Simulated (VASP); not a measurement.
# KBaLaWO6 in VASP: further runs

Runs on KBaLaWO6. Level: PBE. Tasks: single point.

Program: VASP 6.6.1. These are calculated values, not measurements. Logs are shortened: lines on timing, memory, paths and dates and some standing lists are left out, and cuts for length are marked.

## 1. The cell of the first run

The structure is cubic, space group F-43m (No. 216). The conventional cell has a = 8.559 Å, b = 8.559 Å, c = 8.559 Å, α = 90.00°, β = 90.00°, γ = 90.00°. K (site symmetry -43m) has 12 O at 3.03 Å and 4 La at 3.71 Å and 4 W at 3.71 Å within 4.0 Å. Within 4.0 Å of Ba (site symmetry -43m) lie 12 O at 3.03 Å and 4 W at 3.71 Å and 4 La at 3.71 Å. Within 3.1 Å of La (site symmetry -43m) lie 6 O at 2.35 Å. Within 2.6 Å of W (site symmetry -43m) lie 6 O at 1.93 Å. Within 2.6 Å of O (site symmetry 2mm) lie 1 W at 1.93 Å and 1 La at 2.35 Å.

## 2. Single point, PBE (strain -1.5%)

Contents of INCAR:

```
SYSTEM = KBaLaWO6
ALGO = Normal
EDIFF = 1E-6
ENCUT = 520
GGA = PE
ISIF = 2
ISMEAR = -1
LASPH = .TRUE.
LCHARG = .TRUE.
LELF = .TRUE.
LREAL = .FALSE.
LVHAR = .TRUE.
LWAVE = .FALSE.
NBANDS = 51
NELM = 100
PREC = Accurate
SIGMA = 0.02
```

Contents of KPOINTS:

```
k-points
0
G
  6 6 6
  0 0 0
```

Contents of POSCAR:

```
KBaLaWO6
1.0
    0.0000000000      4.2793786866      4.2793786866
    4.2793786866      0.0000000000      4.2793786866
    4.2793786866      4.2793786866      0.0000000000
K Ba La W O
1 1 1 1 6
Direct
    0.2500000000      0.2500000000      0.2500000000
    0.7500000000      0.7500000000      0.7500000000
    0.0000000000      0.0000000000      0.0000000000
    0.5000000000      0.5000000000      0.5000000000
    0.7253298595      0.2746701405      0.2746701405
    0.2746701405      0.7253298595      0.7253298595
    0.7253298595      0.7253298595      0.2746701405
    0.2746701405      0.2746701405      0.7253298595
    0.2746701405      0.7253298595      0.2746701405
    0.7253298595      0.2746701405      0.7253298595
```

Potentials or basis: VASP PAW PBE potentials, release 64 (K_sv, Ba_sv, La, W_sv, O).

Run with:

```bash
cat potpaw_PBE.64/K_sv/POTCAR potpaw_PBE.64/Ba_sv/POTCAR potpaw_PBE.64/La/POTCAR potpaw_PBE.64/W_sv/POTCAR potpaw_PBE.64/O/POTCAR > POTCAR
mpirun -np 1 vasp_std > vasp.out
```

OUTCAR:

```text
SYSTEM = KBaLaWO6
   EDIFF = 1E-6
   ENCUT = 520
   GGA = PE
   ISIF = 2
   ISMEAR = -1
   LASPH = .TRUE.
   LREAL = .FALSE.
   NELM = 100
   PREC = Accurate

 ion  position               nearest neighbor table
   1  0.250  0.250  0.250-   3 3.71   3 3.71   3 3.71   3 3.71   2 4.28   2 4.28   2 4.28   2 4.28
                             2 4.28   2 4.28
   2  0.750  0.750  0.750-   6 3.03   8 3.03   9 3.03   5 3.03   8 3.03  10 3.03   5 3.03   7 3.03
                             9 3.03   6 3.03   7 3.03  10 3.03   4 3.71   4 3.71   4 3.71   3 3.71
   3  0.000  0.000  0.000-   5 2.35   6 2.35   7 2.35   8 2.35   9 2.35  10 2.35   2 3.71   2 3.71
                             2 3.71   1 3.71   1 3.71   1 3.71   2 3.71   1 3.71
   4  0.500  0.500  0.500-   5 1.93   6 1.93   7 1.93   8 1.93   9 1.93  10 1.93   2 3.71   2 3.71
                             2 3.71   2 3.71
   5  0.725  0.275  0.275-   4 1.93   3 2.35   2 3.03   2 3.03
   6  0.275  0.725  0.725-   4 1.93   3 2.35   2 3.03   2 3.03
   7  0.725  0.725  0.275-   4 1.93   3 2.35   2 3.03   2 3.03
   8  0.275  0.275  0.725-   4 1.93   3 2.35   2 3.03   2 3.03
   9  0.275  0.725  0.275-   4 1.93   3 2.35   2 3.03   2 3.03
  10  0.725  0.275  0.725-   4 1.93   3 2.35   2 3.03   2 3.03

  LATTYP: Found a face centered cubic cell.
 ALAT       =     8.5587573732

  Lattice vectors:

 A1 = (   0.0000000000,   4.2793786866,   4.2793786866)
 A2 = (   4.2793786866,   0.0000000000,   4.2793786866)
 A3 = (   4.2793786866,   4.2793786866,   0.0000000000)

Analysis of symmetry for initial positions (statically):
=====================================================================
 Subroutine PRICEL returns:
 Original cell was already a primitive cell.

 Routine SETGRP: Setting up the symmetry group for a
 face centered cubic supercell.

 Subroutine GETGRP returns: Found 24 space group operations
 (whereof 24 operations were pure point group operations)
 out of a pool of 48 trial point group operations.

The static configuration has the point symmetry T_d .

Analysis of symmetry for dynamics (positions and initial velocities):
=====================================================================
 Subroutine PRICEL returns:
 Original cell was already a primitive cell.

 Routine SETGRP: Setting up the symmetry group for a
 face centered cubic supercell.

 Subroutine GETGRP returns: Found 24 space group operations
 (whereof 24 operations were pure point group operations)
 out of a pool of 48 trial point group operations.

The dynamic configuration has the point symmetry T_d .

 Subroutine INISYM returns: Found 24 space group operations
 (whereof 24 operations are pure point group operations),
 and found     1 'primitive' translations

----------------------------------------------------------------------------------------

                                     Primitive cell

  volume of cell :     156.7372

  direct lattice vectors                    reciprocal lattice vectors
     0.000000000  4.279378687  4.279378687    -0.116839391  0.116839391  0.116839391
     4.279378687  0.000000000  4.279378687     0.116839391 -0.116839391  0.116839391
     4.279378687  4.279378687  0.000000000     0.116839391  0.116839391 -0.116839391

  length of vectors
     6.051955377  6.051955377  6.051955377     0.202371762  0.202371762  0.202371762

  position of ions in fractional coordinates (direct lattice)
     0.250000000  0.250000000  0.250000000
     0.750000000  0.750000000  0.750000000
     0.000000000  0.000000000  0.000000000
     0.500000000  0.500000000  0.500000000
     0.725329860  0.274670140  0.274670140
     0.274670140  0.725329860  0.725329860
     0.725329860  0.725329860  0.274670140
     0.274670140  0.274670140  0.725329860
     0.274670140  0.725329860  0.274670140
     0.725329860  0.274670140  0.725329860

  ion indices of the primitive-cell ions
   primitive index   ion index
                 1           1
                 2           2
                 3           3
                 4           4
                 5           5
                 6           6
                 7           7
                 8           8
                 9           9
                10          10

----------------------------------------------------------------------------------------

 KPOINTS: k-points

Automatic generation of k-mesh.
 Grid dimensions read from file:
 generate k-points for:    6    6    6

 Generating k-lattice:

  Cartesian coordinates                     Fractional coordinates (reciprocal lattice)
    -0.019473232  0.019473232  0.019473232     0.166666667  0.000000000  0.000000000
     0.019473232 -0.019473232  0.019473232     0.000000000  0.166666667  0.000000000
     0.019473232  0.019473232 -0.019473232     0.000000000  0.000000000  0.166666667

  Length of vectors
     0.033728627  0.033728627  0.033728627

  Shift w.r.t. Gamma in fractional coordinates (k-lattice)
     0.000000000  0.000000000  0.000000000

 Subroutine IBZKPT returns following result:
 ===========================================

 Found     16 irreducible k-points:

 Following reciprocal coordinates:
            Coordinates               Weight
  0.000000  0.000000  0.000000      1.000000
  0.166667  0.000000  0.000000      8.000000
  0.333333  0.000000  0.000000      8.000000
  0.500000  0.000000  0.000000      4.000000
  0.166667  0.166667  0.000000      6.000000
  0.333333  0.166667  0.000000     24.000000
[... 8 lines left out ...]
 -0.333333  0.333333  0.166667     24.000000
 -0.333333  0.500000  0.166667     12.000000
   k-points           NKPTS =     16   k-points in BZ     NKDIM =     16   number of bands    NBANDS=     51
   number of dos      NEDOS =    301   number of ions     NIONS =     10
   total plane-waves  NPLWV = 110592
   dimension x,y,z NGX =    48 NGY =   48 NGZ =   48
   dimension x,y,z NGXF=    96 NGYF=   96 NGZF=   96
   ions per type =               1   1   1   1   6
   NGX,Y,Z   is equivalent  to a cutoff of  13.19, 13.19, 13.19 a.u.
   NGXF,Y,Z  is equivalent  to a cutoff of  26.37, 26.37, 26.37 a.u.
 SYSTEM =  KBaLaWO6
   PREC   = accura    normal or accurate (medium, high low for compatibility)
   ISTART =      0    job   : 0-new  1-cont  2-samecut
   ICHARG =      2    charge: 1-file 2-atom 10-const
   ISPIN  =      1    spin polarized calculation?
   LNONCOLLINEAR =      F non collinear calculations
   LSORBIT =      F    spin-orbit coupling
   LASPH  =      T    aspherical Exc in radial PAW
   ENCUT  =  520.0 eV  38.22 Ry    6.18 a.u.  11.25 11.25 11.25*2*pi/ulx,y,z
   NELM   =    100;   NELMIN=  2; NELMDL= -5     # of ELM steps
   EDIFF  = 0.1E-05   stopping-criterion for ELM
   LREAL  =      F    real-space projection
   EDIFFG = 0.1E-04   stopping-criterion for IOM
   NSW    =      0    number of steps for IOM
   IBRION =     -1    ionic relax: 0-MD 1-quasi-New 2-CG
   NFREE  =      0    steps in history (QN), initial steepest desc. (CG)
   ISIF   =      2    stress and relaxation
   ISYM   =      2    0-nonsym 1-usesym 2-fastsym
   POTIM  = 0.5000    time-step for ionic-motion
   TEBEG  =    0.0;   TEEND  =   0.0 temperature during run
   PSTRESS=    0.0 pullay stress
   NELECT =      80.0000    total number of electrons
   NUPDOWN=      -1.0000    fix difference up-down
   EMIN   =  10.00;   EMAX   =-10.00  energy-range for DOS
   EFERMI =   0.00;   METHOD = LEGACY
   ISMEAR =    -1;   SIGMA  =   0.02  broadening in eV -4-tet -1-fermi 0-gaus
   EFERMI_NEDOS =   21; number of points for ismear=-14 and -15
   IALGO  =     38    algorithm
   IMIX   =      4    mixing-type and parameters
     AMIX     =   0.40;   BMIX     =  1.00
     AMIX_MAG =   1.60;   BMIX_MAG =  1.00
  volume/ion in A,a.u.               =      15.67       105.77
  Fermi-wavevector in a.u.,A,eV,Ry     =   1.308320  2.472367 23.289123  1.711702
  Thomas-Fermi vector in A             =   2.438995
   LORBIT       =      0    0 simple, 1 ext, 2 COOP (PROOUT), +10 PAW based schemes
   GGA     = PE    functional components
   LHFCALC =     F    Hartree Fock is set to
   AEXX    =    0.0000 exact exchange contribution
   IVDW    =     0    specifies the selected vdW correction
   LEPSILON=     F    determine dielectric tensor
   LRPA    =     F    only Hartree local field effects (RPA)
 non-spin polarized calculation
  energy-cutoff  :      520.00
  volume of cell :      156.74
 maximum number of plane-waves:      4279
 NGX is ok and might be reduce to    48
   NGX = 23   NGY = 23   NGZ = 23

 number of electron      80.0000003 magnetization

 Free energy of the ion-electron system (eV)
  ---------------------------------------------------
  ext. energy  EPLUGINS =         0.00000000
  ---------------------------------------------------
  free energy    TOTEN  =       -77.16615035 eV

  energy without entropy =      -77.16615035  energy(sigma->0) =      -77.16615035

 E-fermi :   3.5492     XC(G=0): -10.1941

 val. band max:        3.0873399492   @ k =   0.0000   0.0000   0.0000
 cond. band min:       5.7033654422   @ k =   0.5000   0.5000   0.0000
 fundamental gap:      2.6160254930
 Fermi energy:         3.5492215542

 k-point     1 :       0.0000    0.0000    0.0000
  band No.  band energies     occupation
      1     -71.2205      2.00000
      2     -35.4131      2.00000
      3     -35.4131      2.00000
      4     -35.4131      2.00000
      5     -26.2732      2.00000
      6     -25.0298      2.00000
[... 43 lines left out ...]
     50       8.7236      0.00000
     51       8.9581      0.00000

 k-point     2 :       0.1667    0.0000    0.0000
  band No.  band energies     occupation
      1     -71.2205      2.00000
      2     -35.4131      2.00000
      3     -35.4131      2.00000
      4     -35.4131      2.00000
      5     -26.2720      2.00000
      6     -25.0302      2.00000
[... 748 lines left out ...]
 k-point    16 :      -0.3333    0.5000    0.1667
  band No.  band energies     occupation
      1     -71.2205      2.00000
      2     -35.4132      2.00000
      3     -35.4131      2.00000
      4     -35.4131      2.00000
      5     -26.2676      2.00000
      6     -25.0317      2.00000
[... 43 lines left out ...]
     50       9.1995      0.00000
     51       9.3404      0.00000

------------------------ aborting loop because EDIFF is reached ----------------------------------------

  FORCE on cell =-STRESS in cart. coord.  units (eV):
  Direction    XX          YY          ZZ          XY          YZ          ZX
  --------------------------------------------------------------------------------------
  -------------------------------------------------------------------------------------
  Total        4.6965907      4.6965907      4.6965907      0.0000000     -0.0000000      0.0000000
  in kB       48.0088327     48.0088327     48.0088327      0.0000000     -0.0000000      0.0000000
  external PRESSURE =      48.0088327 kB  Pullay stress =       0.0000000 kB

 VOLUME and BASIS-vectors are now :
 -----------------------------------------------------------------------------
  energy-cutoff  :      520.00
  volume of cell :      156.74
      direct lattice vectors                 reciprocal lattice vectors
     0.000000000  4.279378687  4.279378687    -0.116839391  0.116839391  0.116839391
     4.279378687  0.000000000  4.279378687     0.116839391 -0.116839391  0.116839391
     4.279378687  4.279378687  0.000000000     0.116839391  0.116839391 -0.116839391

 POSITION                                       TOTAL-FORCE (eV/Angst)
 -----------------------------------------------------------------------------------
      2.13969      2.13969      2.13969         0.000000     -0.000000      0.000000
      6.41907      6.41907      6.41907         0.000000     -0.000000      0.000000
      0.00000      0.00000      0.00000         0.000000     -0.000000      0.000000
      4.27938      4.27938      4.27938         0.000000     -0.000000      0.000000
      2.35084      4.27938      4.27938        -0.183257     -0.000000     -0.000000
      6.20792      4.27938      4.27938         0.183257     -0.000000     -0.000000
      4.27938      4.27938      6.20792        -0.000000     -0.000000      0.183257
      4.27938      4.27938      2.35084        -0.000000     -0.000000     -0.183257
      4.27938      2.35084      4.27938        -0.000000     -0.183257     -0.000000
      4.27938      6.20792      4.27938        -0.000000      0.183257     -0.000000
 -----------------------------------------------------------------------------------
    total drift:                               -0.000000     -0.000000      0.000000

  FREE ENERGIE OF THE ION-ELECTRON SYSTEM (eV)
  ---------------------------------------------------
  free  energy   TOTEN  =       -77.1661503517 eV

  energy  without entropy=      -77.1661503517  energy(sigma->0) =      -77.16615035
```

It took 3.3 min on 1 thread of Intel Xeon Platinum 8259CL at 2.50GHz (Skylake/Cascade Lake), shared host; peak memory 0.43 GiB.

Results:

* Free energy: -77.1662 eV
* Pressure: 4.8 GPa
* Largest force: 0.183 eV/Å
* Band gap on the k mesh: 2.62 eV, indirect (least direct gap 2.66 eV)

Forces on the atoms (eV/Å):
```
K    0.000  0.000  0.000
Ba   0.000  0.000  0.000
La   0.000  0.000  0.000
W    0.000  0.000  0.000
O   -0.183  0.000  0.000
O    0.183  0.000  0.000
O    0.000  0.000  0.183
O    0.000  0.000 -0.183
O    0.000 -0.183  0.000
O    0.000  0.183  0.000
```

Levels at points of the mesh, in eV from the valence-band top:
| k point | band 36 | band 37 | band 38 | band 39 | band 40 | band 41 | band 42 | band 43 | band 44 | band 45 |
| --- | --- | --- | --- | --- | --- | --- | --- | --- | --- | --- |
| (0.00, 0.00, 0.00) | -0.52 | -0.52 | 0.00 | 0.00 | 0.00 | 2.76 | 2.76 | 2.76 | 5.29 | 5.31 |
| (0.50, 0.00, 0.00) | -1.02 | -0.80 | -0.38 | -0.38 | -0.31 | 3.55 | 3.55 | 3.55 | 5.46 | 5.70 |
| (0.50, 0.50, 0.00) | -1.01 | -0.48 | -0.43 | -0.43 | -0.04 | 2.62 | 4.10 | 4.10 | 5.43 | 5.84 |

Caveat: the cell differs from its parent crystal (strain -1.5%); spin-orbit coupling is left out, which moves the levels of the heavy elements. A k mesh can miss the band edges.

## 3. Single point, PBE (uniaxial z strain -1.0%)

Contents of INCAR:

```
SYSTEM = KBaLaWO6
ALGO = Normal
EDIFF = 1E-6
ENCUT = 520
GGA = PE
ISIF = 2
ISMEAR = -1
LASPH = .True.
LCHARG = .False.
LREAL = .False.
LWAVE = .False.
NBANDS = 51
NELM = 60
PREC = Accurate
SIGMA = 0.02
```

Contents of KPOINTS:

```
k-points
0
Gamma
  6 6 6
  0 0 0
```

Contents of POSCAR:

```
KBaLaWO6
1.0
    0.0000000000      4.3445468900      4.3011014211
    4.3445468900      0.0000000000      4.3011014211
    4.3445468900      4.3445468900      0.0000000000
K Ba La W O
1 1 1 1 6
Direct
    0.2500000000      0.2500000000      0.2500000000
    0.7500000000      0.7500000000      0.7500000000
    0.0000000000      0.0000000000      0.0000000000
    0.5000000000      0.5000000000      0.5000000000
    0.7238723758      0.2761276242      0.2761276242
    0.2761276242      0.7238723758      0.7238723758
    0.7250889553      0.7250889553      0.2749110447
    0.2749110447      0.2749110447      0.7250889553
    0.2761276242      0.7238723758      0.2761276242
    0.7238723758      0.2761276242      0.7238723758
```

Potentials or basis: VASP PAW PBE potentials, release 64 (K_sv, Ba_sv, La, W_sv, O).

Run with:

```bash
cat potpaw_PBE.64/K_sv/POTCAR potpaw_PBE.64/Ba_sv/POTCAR potpaw_PBE.64/La/POTCAR potpaw_PBE.64/W_sv/POTCAR potpaw_PBE.64/O/POTCAR > POTCAR
mpirun -np 1 vasp_std > vasp.out
```

Wall time 7.2 min (1 thread of Intel Xeon Platinum 8259CL at 2.50GHz (Skylake/Cascade Lake), shared host); peak memory 0.51 GiB.

Results (log left out):

```yaml
Free_energy: -77.2409 eV
Pressure: 0.2 GPa
Largest_force: 0.177 eV/Å
Band_gap_on_the_k_mesh: 2.54 eV, indirect (least direct gap 2.58 eV)
```

Forces on the atoms (eV/Å):
```
K    0.000  0.000  0.000
Ba   0.000  0.000  0.000
La   0.000  0.000  0.000
W    0.000  0.000  0.000
O   -0.168  0.000  0.000
O    0.168  0.000  0.000
O    0.000  0.000  0.177
O    0.000  0.000 -0.177
O    0.000 -0.168  0.000
O    0.000  0.168  0.000
```

Stress tensor (GPa, compression positive):
```
-0.39  0.00  0.00
 0.00 -0.39  0.00
 0.00  0.00  1.42
```

Levels at points of the mesh, in eV from the valence-band top:
| k point | band 38 | band 39 | band 40 | band 41 | band 42 | band 43 |
| --- | --- | --- | --- | --- | --- | --- |
| (0.00, 0.00, 0.00) | 0.00 | 0.00 | 0.00 | 2.69 | 2.69 | 2.69 |
| (0.50, 0.00, 0.00) | -0.37 | -0.36 | -0.29 | 3.42 | 3.44 | 3.45 |
| (0.50, 0.50, 0.00) | -0.53 | -0.53 | -0.04 | 2.54 | 3.98 | 3.98 |
| (0.50, 0.00, 0.50) | -0.53 | -0.50 | -0.04 | 2.54 | 3.94 | 3.97 |

Caveat: the cell differs from its parent crystal (uniaxial z strain -1.0%); spin-orbit coupling is left out, which moves the levels of the heavy elements. A k mesh can miss the band edges.
